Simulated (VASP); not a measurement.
# NbRu (P4/mmm) in VASP: further runs, part 2 of 2

VASP 6.6.1. The steps go on from the part before.

### 3 Single point, r2SCAN (strain -0.050 along x and y, +0.025 along z)

Contents of POSCAR:

```
NbRu
1.0
    2.8500000000      0.0000000000      0.0000000000
    0.0000000000      2.8500000000      0.0000000000
    0.0000000000      0.0000000000      3.4645000000
Nb Ru
1 1
Direct
    0.0000000000      0.0000000000      0.0000000000
    0.5000000000      0.5000000000      0.5000000000
```

Contents of INCAR.step1:

```
ALGO = Normal
EDIFF = 1E-4
ENCUT = 520
GGA = PE
ISMEAR = 0
LASPH = T
LCHARG = F
LREAL = F
LWAVE = T
NBANDS = 20
NELM = 100
PREC = Accurate
SIGMA = 0.15
```

Contents of INCAR.step2:

```
ALGO = Normal
EDIFF = 1E-6
ENCUT = 520
ISIF = 2
ISMEAR = 0
ISTART = 1
LASPH = T
LCHARG = F
LMIXTAU = T
LREAL = F
LWAVE = F
METAGGA = R2SCAN
NBANDS = 20
NELM = 100
PREC = Accurate
SIGMA = 0.15
```

Contents of KPOINTS:

```
k-points
0
Gamma
  16 16 14
```

Potentials or basis: VASP PAW PBE potentials, release 64 (Nb_sv, Ru_pv).

Started as:

```sh
$ cat potpaw_PBE.64/Nb_sv/POTCAR potpaw_PBE.64/Ru_pv/POTCAR > POTCAR
$ cp INCAR.step1 INCAR
$ mpirun -np 1 vasp_std > vasp.out
$ cp INCAR.step2 INCAR
$ mpirun -np 1 vasp_std > vasp.out
```

OUTCAR:

```text
EDIFF = 1E-6
   ENCUT = 520
   ISIF = 2
   ISMEAR = 0
   ISTART = 1
   LASPH = T
   LREAL = F
   METAGGA = R2SCAN
   NELM = 100
   PREC = Accurate

 ion  position               nearest neighbor table
   1  0.000  0.000  0.000-   2 2.66   2 2.66   2 2.66   2 2.66   2 2.66   2 2.66   2 2.66   2 2.66

   2  0.500  0.500  0.500-   1 2.66   1 2.66   1 2.66   1 2.66   1 2.66   1 2.66   1 2.66   1 2.66

  LATTYP: Found a simple tetragonal cell.
 ALAT       =     2.8500000000
 C/A-ratio  =     1.2156140351

  Lattice vectors:

 A1 = (   2.8500000000,   0.0000000000,   0.0000000000)
 A2 = (   0.0000000000,   2.8500000000,   0.0000000000)
 A3 = (   0.0000000000,   0.0000000000,   3.4645000000)

Analysis of symmetry for initial positions (statically):
=====================================================================
 Subroutine PRICEL returns:
 Original cell was already a primitive cell.

 Routine SETGRP: Setting up the symmetry group for a
 simple tetragonal supercell.

 Subroutine GETGRP returns: Found 16 space group operations
 (whereof 16 operations were pure point group operations)
 out of a pool of 16 trial point group operations.

The static configuration has the point symmetry D_4h.

Analysis of symmetry for dynamics (positions and initial velocities):
=====================================================================
 Subroutine PRICEL returns:
 Original cell was already a primitive cell.

 Routine SETGRP: Setting up the symmetry group for a
 simple tetragonal supercell.

 Subroutine GETGRP returns: Found 16 space group operations
 (whereof 16 operations were pure point group operations)
 out of a pool of 16 trial point group operations.

The dynamic configuration has the point symmetry D_4h.

 Subroutine INISYM returns: Found 16 space group operations
 (whereof 16 operations are pure point group operations),
 and found     1 'primitive' translations

----------------------------------------------------------------------------------------

                                     Primitive cell

  volume of cell :      28.1404

  direct lattice vectors                    reciprocal lattice vectors
     2.850000000  0.000000000  0.000000000     0.350877193  0.000000000  0.000000000
     0.000000000  2.850000000  0.000000000     0.000000000  0.350877193  0.000000000
     0.000000000  0.000000000  3.464500000     0.000000000  0.000000000  0.288641940

  length of vectors
     2.850000000  2.850000000  3.464500000     0.350877193  0.350877193  0.288641940

  position of ions in fractional coordinates (direct lattice)
     0.000000000  0.000000000  0.000000000
     0.500000000  0.500000000  0.500000000

  ion indices of the primitive-cell ions
   primitive index   ion index
                 1           1
                 2           2

----------------------------------------------------------------------------------------

 KPOINTS: k-points

Automatic generation of k-mesh.
 Grid dimensions read from file:
 generate k-points for:   16   16   14

 Generating k-lattice:

  Cartesian coordinates                     Fractional coordinates (reciprocal lattice)
     0.021929825  0.000000000  0.000000000     0.062500000  0.000000000  0.000000000
     0.000000000  0.021929825  0.000000000     0.000000000  0.062500000  0.000000000
     0.000000000  0.000000000  0.020617281     0.000000000  0.000000000  0.071428571

  Length of vectors
     0.021929825  0.021929825  0.020617281

  Shift w.r.t. Gamma in fractional coordinates (k-lattice)
     0.000000000  0.000000000  0.000000000

 Subroutine IBZKPT returns following result:
 ===========================================

 Found    360 irreducible k-points:

 Following reciprocal coordinates:
            Coordinates               Weight
  0.000000  0.000000  0.000000      1.000000
  0.062500  0.000000  0.000000      4.000000
  0.125000  0.000000  0.000000      4.000000
  0.187500  0.000000  0.000000      4.000000
  0.250000  0.000000  0.000000      4.000000
  0.312500  0.000000  0.000000      4.000000
[... 16 lines left out ...]
  0.437500  0.125000  0.000000      8.000000
  0.500000  0.125000  0.000000      4.000000
 [... further k-points ...]
   k-points           NKPTS =    360   k-points in BZ     NKDIM =    360   number of bands    NBANDS=     20
   number of dos      NEDOS =    301   number of ions     NIONS =      2
   total plane-waves  NPLWV =  16128
   dimension x,y,z NGX =    24 NGY =   24 NGZ =   28
   dimension x,y,z NGXF=    48 NGYF=   48 NGZF=   56
   ions per type =               1   1
   NGX,Y,Z   is equivalent  to a cutoff of  14.00, 14.00, 13.44 a.u.
   NGXF,Y,Z  is equivalent  to a cutoff of  28.00, 28.00, 26.87 a.u.
 SYSTEM =  unknown system
   PREC   = accura    normal or accurate (medium, high low for compatibility)
   ISTART =      1    job   : 0-new  1-cont  2-samecut
   ICHARG =      0    charge: 1-file 2-atom 10-const
   ISPIN  =      1    spin polarized calculation?
   LNONCOLLINEAR =      F non collinear calculations
   LSORBIT =      F    spin-orbit coupling
   LASPH  =      T    aspherical Exc in radial PAW
   ENCUT  =  520.0 eV  38.22 Ry    6.18 a.u.   5.30  5.30  6.44*2*pi/ulx,y,z
   NELM   =    100;   NELMIN=  2; NELMDL=  0     # of ELM steps
   EDIFF  = 0.1E-05   stopping-criterion for ELM
   LREAL  =      F    real-space projection
   EDIFFG = 0.1E-04   stopping-criterion for IOM
   NSW    =      0    number of steps for IOM
   IBRION =     -1    ionic relax: 0-MD 1-quasi-New 2-CG
   NFREE  =      0    steps in history (QN), initial steepest desc. (CG)
   ISIF   =      2    stress and relaxation
   ISYM   =      2    0-nonsym 1-usesym 2-fastsym
   POTIM  = 0.5000    time-step for ionic-motion
   TEBEG  =    0.0;   TEEND  =   0.0 temperature during run
   PSTRESS=    0.0 pullay stress
   NELECT =      27.0000    total number of electrons
   NUPDOWN=      -1.0000    fix difference up-down
   EMIN   =  10.00;   EMAX   =-10.00  energy-range for DOS
   EFERMI =   0.00;   METHOD = LEGACY
   ISMEAR =     0;   SIGMA  =   0.15  broadening in eV -4-tet -1-fermi 0-gaus
   EFERMI_NEDOS =   21; number of points for ismear=-14 and -15
   IALGO  =     38    algorithm
   IMIX   =      4    mixing-type and parameters
     AMIX     =   0.40;   BMIX     =  1.00
     AMIX_MAG =   1.60;   BMIX_MAG =  1.00
  volume/ion in A,a.u.               =      14.07        94.95
  Fermi-wavevector in a.u.,A,eV,Ry     =   1.614678  3.051299 35.472916  2.607186
  Thomas-Fermi vector in A             =   2.709548
   LORBIT       =      0    0 simple, 1 ext, 2 COOP (PROOUT), +10 PAW based schemes
   METAGGA = R2SCAN    functional components
   LHFCALC =     F    Hartree Fock is set to
   AEXX    =    0.0000 exact exchange contribution
   IVDW    =     0    specifies the selected vdW correction
   LEPSILON=     F    determine dielectric tensor
   LRPA    =     F    only Hartree local field effects (RPA)
 non-spin polarized calculation
 Gauss-broadening in eV      SIGMA  =   0.15
  energy-cutoff  :      520.00
  volume of cell :       28.14
 maximum number of plane-waves:       776
 NGX is ok and might be reduce to    24
   NGX = 11   NGY = 11   NGZ = 13

 number of electron      26.9999998 magnetization

 Free energy of the ion-electron system (eV)
  ---------------------------------------------------
  ext. energy  EPLUGINS =         0.00000000
  ---------------------------------------------------
  free energy    TOTEN  =       -50.32753402 eV

  energy without entropy =      -50.30305889  energy(sigma->0) =      -50.31529646

 E-fermi :  14.0233     XC(G=0): -15.1418

 val. band max:       14.0149555916   @ k =   0.3750   0.1875   0.3571
 cond. band min:      14.0233459999   @ k =   0.4375   0.1250   0.2143
 fundamental gap:      0.0083904083
 Fermi energy:        14.0233197269

 k-point     1 :       0.0000    0.0000    0.0000
  band No.  band energies     occupation
      1     -42.7814      2.00000
      2     -30.1016      2.00000
      3     -29.8187      2.00000
      4     -29.8187      2.00000
      5     -18.0471      2.00000
      6     -17.6515      2.00000
[... 12 lines left out ...]
     19      20.9304      0.00000
     20      23.3115      0.00000

 k-point     2 :       0.0625    0.0000    0.0000
  band No.  band energies     occupation
      1     -42.7772      2.00000
      2     -30.0991      2.00000
      3     -29.8317      2.00000
      4     -29.8172      2.00000
      5     -18.0463      2.00000
      6     -17.6964      2.00000
[... 498 lines left out ...]
 k-point    24 :       0.5000    0.1250    0.0000
  band No.  band energies     occupation
      1     -42.6494      2.00000
      2     -30.1510      2.00000
      3     -30.0313      2.00000
      4     -29.8339      2.00000
      5     -18.7225      2.00000
      6     -18.0066      2.00000
[... 12 lines left out ...]
     19      21.4629      0.00000
     20      23.3115      0.00000

 [... further k-points ...]
[... 5 lines left out ...]
  --------------------------------------------------------------------------------------
  -------------------------------------------------------------------------------------
  Total        7.1183344      7.1183344      4.8112829      0.0000000     -0.0000000     -0.0000000
  in kB      405.2832771    405.2832771    273.9310053      0.0000000     -0.0000000     -0.0000000
  external PRESSURE =     361.4991865 kB  Pullay stress =       0.0000000 kB

 VOLUME and BASIS-vectors are now :
 -----------------------------------------------------------------------------
  energy-cutoff  :      520.00
  volume of cell :       28.14
      direct lattice vectors                 reciprocal lattice vectors
     2.850000000  0.000000000  0.000000000     0.350877193  0.000000000  0.000000000
     0.000000000  2.850000000  0.000000000     0.000000000  0.350877193  0.000000000
     0.000000000  0.000000000  3.464500000     0.000000000  0.000000000  0.288641940

 POSITION                                       TOTAL-FORCE (eV/Angst)
 -----------------------------------------------------------------------------------
      0.00000      0.00000      0.00000         0.000000      0.000000      0.000000
      1.42500      1.42500      1.73225         0.000000      0.000000      0.000000
 -----------------------------------------------------------------------------------
    total drift:                                0.000000      0.000000     -0.000000

  FREE ENERGIE OF THE ION-ELECTRON SYSTEM (eV)
  ---------------------------------------------------
  free  energy   TOTEN  =       -50.3275340224 eV

  energy  without entropy=      -50.3030588877  energy(sigma->0) =      -50.31529646
```

OUTCAR.step1:

```text
EDIFF = 1E-4
   ENCUT = 520
   GGA = PE
   ISMEAR = 0
   LASPH = T
[... 775 lines left out ...]
 -----------------------------------------------------------------------------------
      0.00000      0.00000      0.00000         0.000000      0.000000      0.000000
      1.42500      1.42500      1.73225         0.000000      0.000000      0.000000
 -----------------------------------------------------------------------------------
    total drift:                                0.000000      0.000000     -0.000000

  FREE ENERGIE OF THE ION-ELECTRON SYSTEM (eV)
  ---------------------------------------------------
  free  energy   TOTEN  =       -19.3859617734 eV

  energy  without entropy=      -19.3594934202  energy(sigma->0) =      -19.37272760
```

OSZICAR.step1:

```text
N       E                     dE             d eps       ncg     rms          rms(c)
DAV:   1     0.301962972669E+03    0.30196E+03   -0.15939E+04 14408   0.145E+03
DAV:   2    -0.911233469295E+01   -0.31108E+03   -0.30390E+03 15500   0.515E+02
DAV:   3    -0.197817105088E+02   -0.10669E+02   -0.10276E+02 21968   0.893E+01
DAV:   4    -0.202743390862E+02   -0.49263E+00   -0.48959E+00 20160   0.145E+01
DAV:   5    -0.202885116745E+02   -0.14173E-01   -0.14166E-01 21648   0.230E+00    0.152E+01
DAV:   6    -0.194780266907E+02    0.81048E+00   -0.14198E+00 21504   0.124E+01    0.568E+00
DAV:   7    -0.193827644019E+02    0.95262E-01   -0.52142E-01 20996   0.690E+00    0.120E+00
DAV:   8    -0.193870618196E+02   -0.42974E-02   -0.91802E-02 20840   0.216E+00    0.111E+00
DAV:   9    -0.193862026965E+02    0.85912E-03   -0.39947E-02 18532   0.151E+00    0.115E-01
DAV:  10    -0.193859926801E+02    0.21002E-03   -0.12799E-03 18992   0.305E-01    0.550E-02
DAV:  11    -0.193859617734E+02    0.30907E-04   -0.91785E-05 11900   0.111E-01
   1 F= -.19385962E+02 E0= -.19372728E+02  d E =-.264684E-01
```

Wall time 12 min (1 thread of Intel Xeon 8259CL, shared host); peak memory 0.32 GiB.

Results:

```yaml
Free_energy: -50.3275 eV
Pressure: 36.1 GPa
```

Levels at points of the mesh, in eV from the Fermi level:
```
           k point  band 9  band 10  band 11  band 12  band 13  band 14  band 15  band 16  band 17  band 18
(0.00, 0.00, 0.00)   -6.60    -6.11    -2.42    -2.42    -0.62    -0.07     2.43     4.83     5.04     5.04
(0.50, 0.00, 0.00)   -3.55    -3.53    -2.90    -2.12    -1.67    -1.38    -0.93     0.82     2.62     3.62
(0.50, 0.50, 0.00)   -6.26    -5.52    -5.52     1.55     2.45     3.38     3.38     4.36     5.29     5.29
(0.00, 0.00, 0.50)   -4.66    -4.37    -3.08    -1.32    -1.32    -0.10    -0.07     1.43     1.43     2.81
(0.50, 0.00, 0.50)   -5.90    -3.21    -3.15    -1.40     0.43     1.53     1.81     1.87     4.59     4.81
(0.50, 0.50, 0.50)   -3.87    -3.23    -3.23    -2.48    -2.48    -0.25     1.58     3.60     5.94     9.28
```

Caveat: the cell differs from its parent crystal (strain -0.050 along x and y, +0.025 along z); the PAW data sets were made with another functional, which shifts forces and pressure a little.

### 4 Single point, r2SCAN (strain -0.025 along x and y, -0.025 along z)

Contents of POSCAR:

```
NbRu
1.0
    2.9250000000      0.0000000000      0.0000000000
    0.0000000000      2.9250000000      0.0000000000
    0.0000000000      0.0000000000      3.2955000000
Nb Ru
1 1
Direct
    0.0000000000      0.0000000000      0.0000000000
    0.5000000000      0.5000000000      0.5000000000
```

Contents of INCAR.step1:

```
PREC     = Accurate       # precision mode
ENCUT    = 520            # plane-wave cutoff, eV
ISMEAR   = 0              # smearing method
SIGMA    = 0.15           # smearing width, eV
LREAL    = F              # projectors in reciprocal space
LASPH    = T              # aspherical terms in the spheres
NELM     = 100            # most SCF steps
NBANDS   = 20             # bands
GGA      = PE             # functional
ALGO     = Normal         # electronic algorithm
EDIFF    = 1E-4           # SCF threshold, eV
LWAVE    = T              # write WAVECAR
LCHARG   = F              # write CHGCAR
```

Contents of INCAR.step2:

```
PREC     = Accurate       # precision mode
ENCUT    = 520            # plane-wave cutoff, eV
EDIFF    = 1E-6           # SCF threshold, eV
ISMEAR   = 0              # smearing method
SIGMA    = 0.15           # smearing width, eV
LREAL    = F              # projectors in reciprocal space
LASPH    = T              # aspherical terms in the spheres
NELM     = 100            # most SCF steps
ALGO     = Normal         # electronic algorithm
ISIF     = 2              # what is computed and relaxed
LWAVE    = F              # write WAVECAR
LCHARG   = F              # write CHGCAR
METAGGA  = R2SCAN         # meta-GGA
LMIXTAU  = T            
NBANDS   = 20             # bands
ISTART   = 1
```

Contents of KPOINTS:

```
regular mesh
0
Gamma
  16 16 14
```

Started as:

```sh
$ cat potpaw_PBE.64/Nb_sv/POTCAR potpaw_PBE.64/Ru_pv/POTCAR > POTCAR
$ cp INCAR.step1 INCAR
$ mpirun -np 1 vasp_std > vasp.out
$ cp INCAR.step2 INCAR
$ mpirun -np 1 vasp_std > vasp.out
```

It took 11 min on 1 thread of Intel Xeon 8259CL, shared host; peak memory 0.32 GiB.

Results (log left out):

```yaml
Free_energy: -50.4046 eV
Pressure: 36.1 GPa
```

Stress tensor (GPa, compression positive):
```
36.80  0.00  0.00
 0.00 36.80  0.00
 0.00  0.00 34.67
```

Levels at points of the mesh, in eV from the Fermi level:
```tsv
k point	band 11	band 12	band 13	band 14	band 15	band 16
(0.00, 0.00, 0.00)	-2.79	-2.79	-1.60	0.29	2.04	4.42
(0.50, 0.00, 0.00)	-2.96	-2.56	-2.22	-1.38	-1.12	0.29
(0.50, 0.50, 0.00)	-5.48	0.75	1.63	2.49	2.49	3.31
(0.00, 0.00, 0.50)	-3.19	-1.95	-1.95	-0.84	0.36	0.66
(0.50, 0.00, 0.50)	-3.97	-0.98	0.89	1.00	1.32	1.57
(0.50, 0.50, 0.50)	-3.62	-2.94	-2.94	-0.25	0.80	3.77
```

Caveat: the cell differs from its parent crystal (strain -0.025 along x and y, -0.025 along z); the PAW data sets were made with another functional, which shifts forces and pressure a little.

### 5 Single point, r2SCAN (strain +0.000 along x and y, +0.025 along z)

Contents of POSCAR:

```
NbRu
1.0
    3.0000000000      0.0000000000      0.0000000000
    0.0000000000      3.0000000000      0.0000000000
    0.0000000000      0.0000000000      3.4645000000
Nb Ru
1 1
Direct
    0.0000000000      0.0000000000      0.0000000000
    0.5000000000      0.5000000000      0.5000000000
```

Contents of INCAR.step1:

```
SYSTEM = NbRu
  PREC = Accurate
  ENCUT = 520
  ISMEAR = 0
  SIGMA = 0.15
  LREAL = .FALSE.
  LASPH = .TRUE.
  NELM = 100
  NBANDS = 20
  GGA = PE
  ALGO = Normal
  EDIFF = 1E-4
  LWAVE = .TRUE.
  LCHARG = .FALSE.
```

Contents of INCAR.step2:

```
SYSTEM = NbRu
  PREC = Accurate
  ENCUT = 520
  EDIFF = 1E-7
  ISMEAR = 0
  SIGMA = 0.15
  LREAL = .FALSE.
  LASPH = .TRUE.
  NELM = 100
  ALGO = Normal
  ISIF = 2
  LWAVE = .FALSE.
  LCHARG = .FALSE.
  METAGGA = R2SCAN
  LMIXTAU = .TRUE.
  NBANDS = 20
  ISTART = 1
```

Contents of KPOINTS:

```
regular mesh
0
G
  16 16 14
  0 0 0
```

Started as:

```sh
$ cat potpaw_PBE.64/Nb_sv/POTCAR potpaw_PBE.64/Ru_pv/POTCAR > POTCAR
$ cp INCAR.step1 INCAR
$ mpirun -np 1 vasp_std > vasp.out
$ cp INCAR.step2 INCAR
$ mpirun -np 1 vasp_std > vasp.out
```

Run time: 24 min. Hardware: 1 thread of AMD EPYC 7R13, shared host; peak memory 0.31 GiB.

Results (log left out):

- Free energy: -50.7377 eV
- Pressure: 3.4 GPa

Stress tensor (GPa, compression positive):
```
 5.27  0.00  0.00
 0.00  5.27  0.00
 0.00  0.00 -0.23
```

Levels at points of the mesh, in eV from the Fermi level:
```tsv
k point	band 9	band 10	band 11	band 12	band 13	band 14	band 15	band 16	band 17	band 18
(0.00, 0.00, 0.00)	-5.92	-5.61	-2.35	-2.35	-1.16	0.21	1.96	3.97	4.12	4.12
(0.50, 0.00, 0.00)	-3.73	-3.47	-2.65	-1.97	-1.83	-1.09	-1.05	0.48	2.10	2.47
(0.50, 0.50, 0.00)	-5.74	-4.82	-4.82	0.83	1.63	2.26	2.26	3.22	4.42	4.42
(0.00, 0.00, 0.50)	-4.53	-3.89	-2.66	-1.58	-1.58	-0.56	0.02	0.84	0.84	2.89
(0.50, 0.00, 0.50)	-5.57	-3.29	-3.24	-0.98	0.70	1.03	1.06	1.23	3.90	3.99
(0.50, 0.50, 0.50)	-3.38	-3.23	-3.23	-2.52	-2.52	-0.23	0.86	3.30	4.70	8.54
```

Caveat: the cell differs from its parent crystal (strain +0.000 along x and y, +0.025 along z); the PAW data sets were made with another functional, which shifts forces and pressure a little.

### 6 Overview

| cell | gap on the mesh (eV) | pressure (GPa) |
| --- | --- | --- |
| a = 2.925, b = 2.925, c = 3.211 Å, 2 atoms | none | 46.7 |
| a = 2.850, b = 2.850, c = 3.465 Å, 2 atoms | none | 36.1 |
| a = 2.925, b = 2.925, c = 3.296 Å, 2 atoms | none | 36.1 |
| a = 3.000, b = 3.000, c = 3.465 Å, 2 atoms | none | 3.4 |

Alike in all rows: task single point; level r2SCAN; potentials or basis VASP PAW PBE potentials, release 64 (Nb_sv, Ru_pv); no spin polarisation; k mesh 16 × 16 × 14; cutoff (eV) 520; smearing gaussian 0.15 eV.

Caveats: the PAW data sets were made with another functional, which shifts forces and pressure a little.

Total energies depend on the potentials used, so only differences within one code and one set of settings carry meaning.
